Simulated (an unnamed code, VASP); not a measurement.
# Cross-check of Ca3PPb between VASP and the unnamed code, part 2 of 2

One calculation is typed for both programs; each brings its own data sets. How far apart do they land? The cell is taken from a series of runs on this material, whose earlier steps may have relaxed, scaled, displaced or heated it; both programs get it as it stands.

VASP 6.6.1 and the unnamed code.

So far: Set-up; VASP: relaxation of cell and atoms, PBE.

The structure was built from a prototype and need not be the compound's stable phase.

## (3) the unnamed code: relaxation of cell and atoms, PBE

Level of this step: the unnamed code beside VASP: Kohn-Sham DFT, plane waves, PBE (unnamed code).

The unnamed code runs on its default PAW (the set named soft_2) files.

The same cell, functional, mesh and smearing now go to the unnamed code, which takes its cutoff from its data sets.

input.yaml reads:

```yaml
crystal:
  lattice:
    - [5.17049262, 0.0, 0.0]
    - [0.0, 5.17049262, 0.0]
    - [0.0, 0.0, 5.17049262]
  atoms:
    - { symbol: Pb, position: [0.5, 0.5, 0.5] }
    - { symbol: Ca, position: [0.5, 0.5, 0.0] }
    - { symbol: Ca, position: [0.5, 0.0, 0.5] }
    - { symbol: Ca, position: [0.0, 0.5, 0.5] }
    - { symbol: P, position: [0.0, 0.0, 0.0] }
kpoints:
  mp_grid: { grid: [5, 5, 5] }
scf:
  occupations: { method: fermi_dirac, width: 0.05 }
hamiltonian:
  xc: pbe
  pseudopotentials: { kind: paw }
output:
  forces: true
  stress: true
relax:
  f_tol: 0.02
  max_steps: 50
  cell: {}
```

Command:

```sh
$ dft run input.yaml --threads 2 --pin off --max-ram 5120MiB --backend cpu --events-out ev --progress --plain --runs-dir out
```

Numbers of over 12 decimals in the logs are rounded to 6 here.

The log of the run:

```text
Engine: dft, x86_64-unknown-linux-gnu
Pseudopotentials: kind: paw
Pseudopotential: Pb, paw, valence charge 14, recommended cutoff 420 eV (normal), Pb.paw
Pseudopotential: Ca, paw, valence charge 10, recommended cutoff 420 eV (normal), Ca.paw
Pseudopotential: P, paw, valence charge 5, recommended cutoff 420 eV (normal), P.paw
Functional definition: PBE
  parameter kappa = 0.804
  parameter beta = 0.066725
  exchange = pbe_x(kappa = kappa, mu = beta*pi^2/3)
  correlation = pbe_c(beta = beta)
Crystal: 5 atoms, lattice volume = 138.228 Å³
Basis set: ecut = 420 eV, 2721 PW (Γ), exchange–correlation on 72×72×72 points (8 copies of the dense FFT grid, shifted against one another)
Bands: 30, of which v1, the nominal top of the filled ones, is band 25 counted from 1 (24 counted from 0)
Symmetry: 48 space group operations
Space group: Pm-3m (ITA 221), of the structure as read, at distance tolerance 5.2e-5 Å
k-points: 10 of 125
Non-local potential: Pb, projectors of the file, l = 0: 2, l = 1: 2, l = 2: 2, l = 3: 2
Non-local potential: Ca, projectors of the file, l = 0: 3, l = 1: 2, l = 2: 2
Non-local potential: P, projectors of the file, l = 0: 2, l = 1: 2, l = 2: 2
PAW form: soft (Blöchl's): semilocal exchange-correlation on the pseudo side does not see the compensation charge
PAW one-centre angular grid: Pb, 590 points (default); XC on 64 Gauss nodes
PAW one-centre angular grid: Ca, 110 points (default); XC on 64 Gauss nodes
PAW one-centre angular grid: P, 110 points (default); XC on 64 Gauss nodes
Initial density: superposition of atomic densities (neutral atoms: chi_scale 0, normalization atom), corrected by the library's trained network
Initial wavefunctions: pseudopotential atomic-orbital guess
Functional: x = pbe(κ = 0.804, μ = 0.219515), c = pbe(β = 0.066725)
SCF iter   1: F=—  HF=-18109.884895 eV  |F-HF|=—  |Δ(HF+E_count)|=         —  Δρ=1.53e-3  dr2=6.11e-3  ethr=1.77e-3  ⟨swp⟩=11.3  Hψ=1789  notcnv=0
preconditioner: auto → Kerker (q_TF=auto, 2.295 Å⁻¹)  [metal: Δε(μ)=0.096 eV  Ē_g=5.416 eV  σ=0.050 eV  W_gap=0.42  n_scr=26 (ndim 8)  ℏωp=12.2 eV  f_vac=0.000  D(μ)=3.08/eV (n_scr^D=18)]
SCF iter   2: F=—  HF=-18109.888032 eV  |F-HF|=—  |Δ(HF+E_count)|=   3.14e-3  Δρ=1.12e-3  dr2=3.43e-3  ethr=1.25e-5  ⟨swp⟩=2.1  Hψ=632  notcnv=0  defer=6
SCF iter   3: F=—  HF=-18109.888316 eV  |F-HF|=—  |Δ(HF+E_count)|=   2.84e-4  Δρ=4.83e-4  dr2=4.02e-4  ethr=7.00e-6  ⟨swp⟩=2.0  Hψ=414  notcnv=0  defer=6
SCF iter   4: F=—  HF=-18109.888330 eV  |F-HF|=—  |Δ(HF+E_count)|=   1.40e-5  Δρ=3.26e-4  dr2=1.56e-4  ethr=8.20e-7  ⟨swp⟩=2.0  Hψ=337  notcnv=0  defer=6
SCF iter   5: F=—  HF=-18109.888323 eV  |F-HF|=—  |Δ(HF+E_count)|=   7.30e-6  Δρ=8.24e-5  dr2=1.32e-5  ethr=3.18e-7  ⟨swp⟩=2.0  Hψ=406  notcnv=0  defer=6
SCF iter   6: F=—  HF=-18109.888211 eV  |F-HF|=—  |Δ(HF+E_count)|=   1.12e-4  Δρ=3.16e-5  dr2=2.17e-6  ethr=2.70e-8  ⟨swp⟩=2.0  Hψ=430  notcnv=0  defer=6
SCF iter   7: F=—  HF=-18109.888212 eV  |F-HF|=—  |Δ(HF+E_count)|=   8.10e-7  Δρ=8.50e-6  dr2=1.62e-7  ethr=4.42e-9  ⟨swp⟩=2.0  Hψ=360  notcnv=0  defer=6
SCF iter   8: F=-18109.888212 eV  HF=-18109.888212 eV  |F-HF|=5.57e-10  |Δ(HF+E_count)|=   7.23e-8  Δρ=2.62e-6  dr2=9.97e-9  ethr=2.04e-10  ⟨swp⟩=4.8  Hψ=942  notcnv=0
SCF 1 converged in 8 iterations: F = -18109.888212 eV  dr2 = 9.97e-9
  greatest PAW one-centre occupation: 0.996 electrons in one spin orbital (limit 2), on the Ca atom at site 2 (counted from 0), in its partial waves of l = 0
relax step   1: F+E_penalty+E_count = -18109.88821204 eV  Δ(F+E_penalty+E_count) = +0.000e0 eV  max|allowed force component| = 1.645e-28 eV/Å  Δτ_max = 0.0000 Å  P = +17.493 GPa  Ω = 138.228 Å³  (8 SCF iters, dr2 threshold 1.00e-7 eV, accepted)
[...]
relax step   6: F+E_penalty+E_count = -18112.30295517 eV  Δ(F+E_penalty+E_count) = -2.352e-2 eV  max|allowed force component| = 2.023e-29 eV/Å  Δτ_max = 0.0000 Å  P = +0.211 GPa  Ω = 195.750 Å³  stress off target by 2.11e-1 GPa  SCF on the basis re-selected at this cell (its energy is not comparable with the rows above)  (8 SCF iters)
[...]
relax step   7: F+E_penalty+E_count = -18112.30395876 eV  Δ(F+E_penalty+E_count) = -1.004e-3 eV  max|allowed force component| = 1.275e-28 eV/Å  Δτ_max = 0.0000 Å  P = +0.024 GPa  Ω = 197.231 Å³  energy of the carried Pulay correction = -7.993e-5 eV  (6 SCF iters, dr2 threshold 1.12e-7 eV, accepted)
[...]
relax step   8: F+E_penalty+E_count = -18112.30403773 eV  Δ(F+E_penalty+E_count) = -7.897e-5 eV  max|allowed force component| = 6.874e-29 eV/Å  Δτ_max = 0.0000 Å  P = +0.024 GPa  Ω = 197.231 Å³  stress off target by 2.40e-2 GPa  SCF on the basis re-selected at this cell (its energy is not comparable with the rows above)  (6 SCF iters)
basis re-selected at this cell: Δ(F+E_penalty+E_count) = -7.897e-5 eV, ΔP = -0.000 GPa vs the last step (what re-selecting the basis moved, of the pressure what is left beyond the Pulay correction that the steps carried, after the strain that the cell walked since its last selection, with what the two solves' SCF thresholds leave and, on support functions, any second-order correction that the steps lacked; it is no m [...]
SCF converged after 6 iterations
Free energy (F): -18112.304038 eV
Harris-Foulkes:  -18112.304038 eV  (|F-HF|=2.18e-11)
Internal energy: -18112.265503 eV  (E = F + TS)
E sigma→0 (E₀):  -18112.284770 eV
Entropy (-TS):   -0.038535 eV (-7.707 meV/atom)
Fermi energy:    4.267567 eV
--- Per-component energies (eV) ---
  E_band       = -644.283424
  E_kinetic    = 1189.661617
  E_local      = -4669.933700  (includes V_loc(G=0)·N_el)
  E_nonlocal   = 572.734335
  E_hartree    = 1753.359034
  E_xc         = -689.276528
  E_vxc        = -700.942605  (∫ρ·V_xc dr)
  E_paw        = -13553.403217  (= ΣΔE_a)
  E_vpaw       = -542.521214  (= ΣTr[D̂ρ^β])
  E_aug_tail   = 0.000032  (compensation charges beyond the density's cutoff)
  E_ewald      = -2715.407077
  E_smearing   = -0.038535  (= −TS)
  E_closure    = 0.000000  (closes the sum)
  Σ components = -18112.304038   (vs F -18112.304038, Δ=0.00e0)
--- Forces (eV/Å), atoms counted from 1 ---
  atom   1  Pb     0.00000000    -0.00000000    -0.00000000
  atom   2  Ca    -0.00000000     0.00000000     0.00000000
  atom   3  Ca     0.00000000    -0.00000000     0.00000000
  atom   4  Ca     0.00000000     0.00000000    -0.00000000
  atom   5  P     -0.00000000     0.00000000    -0.00000000
  max |Σ_I F_I| component: 9.64e-29 eV/Å
--- Stress (GPa, compression-positive) ---
        0.023956      -0.000000      -0.000000
       -0.000000       0.023956      -0.000000
       -0.000000      -0.000000       0.023956
  P = ⅓ Tr σ = 0.0240 GPa (0.240 kbar)
--- Relaxed structure (6 steps of the walk, 6 accepted, 2 SCFs on fresh bases) ---
  F+E_penalty+E_count = -18112.30403773 eV   max|allowed force component| = 6.874e-29 eV/Å   (the final SCF, on the basis selected at the relaxed cell)
  cell:  # Å, volume = 197.2310 Å³
    - [5.820921, 0, 0]
    - [0, 5.820921, 0.0]
    - [0, 0, 5.820921]
  atoms:
    - { symbol: Pb, position: [0.500000, 0.500000, 0.500000] }
    - { symbol: Ca, position: [0.500000, 0.500000, 0] }
    - { symbol: Ca, position: [0.500000, 0, 0.500000] }
    - { symbol: Ca, position: [0, 0.500000, 0.500000] }
    - { symbol: P, position: [0, 0, 0] }
```

Elapsed: 16 s, on 2 threads of Intel Xeon Platinum 8488C (Sapphire Rapids), shared host; peak memory 0.51 GiB.

In the SCF lines HF is the Harris–Foulkes energy and dr2 the Hartree energy of the density residual, in eV; the loop may stop once dr2 is under the threshold and the program's other checks hold. Hψ counts applications of the Hamiltonian.

## (4) Comparison

Known differences besides the potentials themselves: the cutoff is 420 eV in the unnamed code and 600 eV in VASP; the unnamed code adds a Pulay correction to the stress that steers its cell, VASP none. Total energies have different zeros and are not compared.

Compared:

```
                                         quantity  unnamed   VASP  difference
                                      volume (Å³)  197.23  197.75     -0.26 %
edge a after relaxation, in the typed setting (Å)   5.821   5.826     -0.09 %
```

## (5) What came out

| Item | Value |
| --- | --- |
| difference in volume (relaxation of cell and atoms, PBE) | -0.26 % |

The difference in volume is -0.26 % (relaxation of cell and atoms, PBE), within the 1.2 % picked in this series as the mark of a large difference, as far as the stopping tolerances let one tell. Such differences can come from data sets, numerical settings and the points named under the comparisons, not from the functional's error against experiment.

[Lines on the potential files, build, host, timing and source positions are cut from VASP's logs without a mark.]

[Logs are printed without paths, hosts, clocks, repeated set-up lines and the standing remarks that a program may print on its own settings, such as how far it seeks lower states.]

[Hosts, paths, dates, database ids (printed as entryN), source tags and the programs' standing remarks are cut or masked in the printed files.]

[VASP runs that did not converge can be left out without a line of their own.]
